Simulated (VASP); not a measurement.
# A few sheets of CdCl2: relaxation and electronic structure, part 3 of 3

Aim: model a few sheets of CdCl2 by a slab and find how far its highest filled level lies below the vacuum.

VASP 6.6.1; PBEsol; plane waves and PAW (Cl, Cd).

So far. Step 2 (Relaxing the slab): The run ended after 7 ionic steps, 0.019 eV below its first step, once the forces on the free atoms met EDIFFG = -0.03. Step 3 (Vacuum level and density of states): The vacuum level lies 7.93 eV above the highest filled level at the upper face; both faces agree, as the slab has next to no dipole.

## (4) Tunnelling image, filled states within 1 eV (continued)

Partial charge density in the ca plane at fractional y = 0.333, with atoms of Cl and Cd within 0.2 Å of it. It is the smooth field of the valence electrons, not physical close to the nuclei.

Values in Å⁻³, 6 rows by 16 columns, each cell a mean:
```
0.00 0.00 0.00 0.00 0.00 0.00 0.01 0.02 0.03 0.02 0.02 0.01 0.12 0.24 0.04 0.01
0.00 0.00 0.00 0.00 0.00 0.00 0.00 0.00 0.18 0.11 0.00 0.02 0.33 0.38 0.14 0.00
0.00 0.00 0.00 0.00 0.00 0.00 0.00 0.01 0.14 0.09 0.01 0.01 0.28 0.42 0.11 0.00
0.00 0.00 0.00 0.00 0.00 0.00 0.02 0.03 0.01 0.02 0.03 0.01 0.07 0.13 0.02 0.02
0.00 0.00 0.00 0.00 0.00 0.00 0.04 0.09 0.02 0.04 0.08 0.02 0.01 0.01 0.00 0.05
0.00 0.00 0.00 0.00 0.00 0.00 0.03 0.08 0.02 0.03 0.07 0.02 0.01 0.02 0.01 0.04
```
Columns run along c (16.0 Å, from fractional 0.01 to 0.68 of the cell), rows up along a (3.9 Å). Atoms in or near the plane, at fractional coordinates: Cl at (0.56, 0.67), Cd at (0.38, 0.67).

Shared out to the nearest atoms, the partial charge density (by size) has 91 % on Cl; its largest share on one atom is 23 % (Cl1), and it takes 4 of the 6 atoms to pass 80 %.

Between its 5th and 95th percentile the partial density varies by a factor of 5.6, which sets the contrast of the image.

## (5) Tunnelling image, empty states within 1 eV

A partial density over this window, at constant height above the top atom, is the Tersoff-Hamann picture of a tunnelling image.

File INCAR:

```
SYSTEM = CdCl2
PREC = Normal
ENCUT = 300
EDIFF = 1E-05
NELM = 120
ISMEAR = 0
SIGMA = 0.05
LREAL = .FALSE.
ALGO = Fast
GGA = PS
NBANDS = 42
LWAVE = .FALSE.
LCHARG = .FALSE.
ISTART = 1
LPARD = .TRUE.
NBMOD = -2
EINT = -0.571 0.449
LSEPB = .FALSE.
LSEPK = .FALSE.
```

File POSCAR:

```
CdCl2
1.0
    3.8500000000      0.0000000000      0.0000000000
   -1.9250000000      3.3341978050      0.0000000000
    0.0000000000      0.0000000000     23.7300000000
Cl Cd
4 2
Direct
    0.0000000000      0.0000000000      0.6824942944
    0.6666666670      0.3333333330      0.5632902310
    0.3333333330      0.6666666670      0.4367097690
    0.0000000000      0.0000000000      0.3175057056
    0.3333333330      0.6666666670      0.6227605467
    0.6666666670      0.3333333330      0.3772394533
```

File KPOINTS:

```
Automatic mesh
0
Gamma
9 9 1
0 0 0
```

Potentials, in the order of the species: Cl and Cd (PBE family, release 64).

The run starts from files that an earlier step left in the folder.

On the command line:

```bash
$ mpirun -np 2 vasp_std
```

What it wrote:

```text
 LDA part: xc-table for (Slater+PW92), standard interpolation
 found WAVECAR, reading the header
 POSCAR, INCAR and KPOINTS ok, starting setup
 FFT: planning ... GRIDC
 FFT: planning ... GRID_SOFT
 FFT: planning ... GRID
 reading WAVECAR
 the WAVECAR file was read successfully
Calculating partial charge density.
NDMOD =  -2
Energy range energy from INCAR:   -0.571   0.449
No KPOINTS given: use all of them.

NBMOD is set to  -2
Selected energy range (EINT)   -0.5710   0.4490
Selected all k-points to calculate charge density.
k-point no.    1; bands inside the range    2
  27  28
k-point no.    2; bands inside the range    2
  27  28
k-point no.    3; bands inside the range    0

k-point no.    4; bands inside the range    0

k-point no.    5; bands inside the range    1
  27
k-point no.    6; bands inside the range    1
  27
k-point no.    7; bands inside the range    0

k-point no.    8; bands inside the range    0

k-point no.    9; bands inside the range    0

k-point no.   10; bands inside the range    0

k-point no.   11; bands inside the range    0

k-point no.   12; bands inside the range    0

Finished calculating partial charge density.
VASP will stop now.

[... 3 parts as in an earlier step ...]
```

The job ended after 1.4 s (2 MPI ranks of Intel Xeon 6975P-C (Granite Rapids), shared host; 1.3 s of CPU time).

From OUTCAR (step 5):

```text
   NELECT =      52.0000    total number of electrons

[... 8 parts as in an earlier step ...]

[... 2 further parts left out ...]
```

Local density of states in the window along a and b. Constant height, 2.5 Å above the top atom.

Ten even steps from '0' (1.36 × 1e-4 e/Å³) to '9' (1.99 × 1e-4 e/Å³), each cell a mean:
```
99988765443211000011234567789999
99887654432110000112234567789999
88776543321100000112344567788999
77665432211000000112344567788888
65543321100000000112344556677776
54332211000000000112334455566655
33221100000000000112233444454444
22110000000000000111223333333333
11100000000000000111222222222222
10000000000000000011111111111111
00000000000000000000000000000000
01111111111111000000000000000000
11112222222111100000000000000001
22233333332221110000000000000112
33444444433322110000000000011222
45555555544332110000000000112334
56666666554332110000000011223455
77787776654432110000000112344566
88888877654432110000001223456678
99999887654432110000012334567789
99999887654322100001123345678899
99998876543321100011223456778999
```
Columns: along a (fractional) from 0 to 0.969; rows upwards: along b (fractional) from 0 to 0.969.

Partial charge density in the ca plane at fractional y = 0.333, with atoms of Cl and Cd within 0.2 Å of it. It is the smooth field of the valence electrons, not physical close to the nuclei.

Ten even steps from '0' (-1.63 × 1e-2 Å⁻³) to '9' (4.44 × 1e-2 Å⁻³), each cell a mean:
```
22222222222222222223334444433322223333233333
22222222222222222223344444443322233345422333
22222222222222222233344202443332233349732222
22222222222222222233444102443332233349832222
22222222222222222223344434443322233446432333
22222222222222222223334454433322223333233333
22222222222222222222223333322322222323333332
22222222222222222233322232223332222333444332
22222222222222222233322222223332222333444332
22222222222222222223223333322332222333334332
```
Columns run along c (16.0 Å, from fractional 0.01 to 0.68 of the cell), rows up along a (3.9 Å). Atoms in or near the plane, at fractional coordinates: Cl at (0.56, 0.67), Cd at (0.38, 0.67).

Shared out to the nearest atoms, the partial charge density (by size) has 55 % on Cl; its largest share on one atom is 23 % (Cd6), and it takes 5 of the 6 atoms to pass 80 %.

Between its 5th and 95th percentile the partial density varies by a factor of 1.4, which sets the contrast of the image.

## (6) Derived quantities

This step: slab, PBEsol; plane waves and PAW (VASP 6.6.1).

Derived from the runs above.

Numbers from this step:

```
ionisation potential at the upper face : 7.933 eV
```

## (7) Summary of results

```json
{
 "ionisation potential of the clean slab": "7.93 eV"
}
```

In words: The ionisation potential is 7.93 eV at both faces. The atom that ends on top (Cl) moved inwards by 0.03 Å, counted from the mean of all atoms. Semilocal band edges put the ionisation potential too low and the gap too small. The cell in the plane was kept as given and was not relaxed here. The slab has a gap, so the level below the vacuum is counted from the highest filled level.

[Lines on the potential files, build, host, timing and source positions are cut from VASP's logs without a mark.]

[Logs are printed without paths, hosts, clocks, repeated set-up lines and the standing remarks that a program may print on its own settings, such as how far it seeks lower states.]

[Hosts, paths, dates, database ids (printed as entryN), source tags and the programs' standing remarks are cut or masked in the printed files.]

[Runs that stopped without an error message from VASP are left out.]

[In band tables of VASP the shares of atoms and orbitals are scaled to a sum of 1 inside the atoms' spheres.]
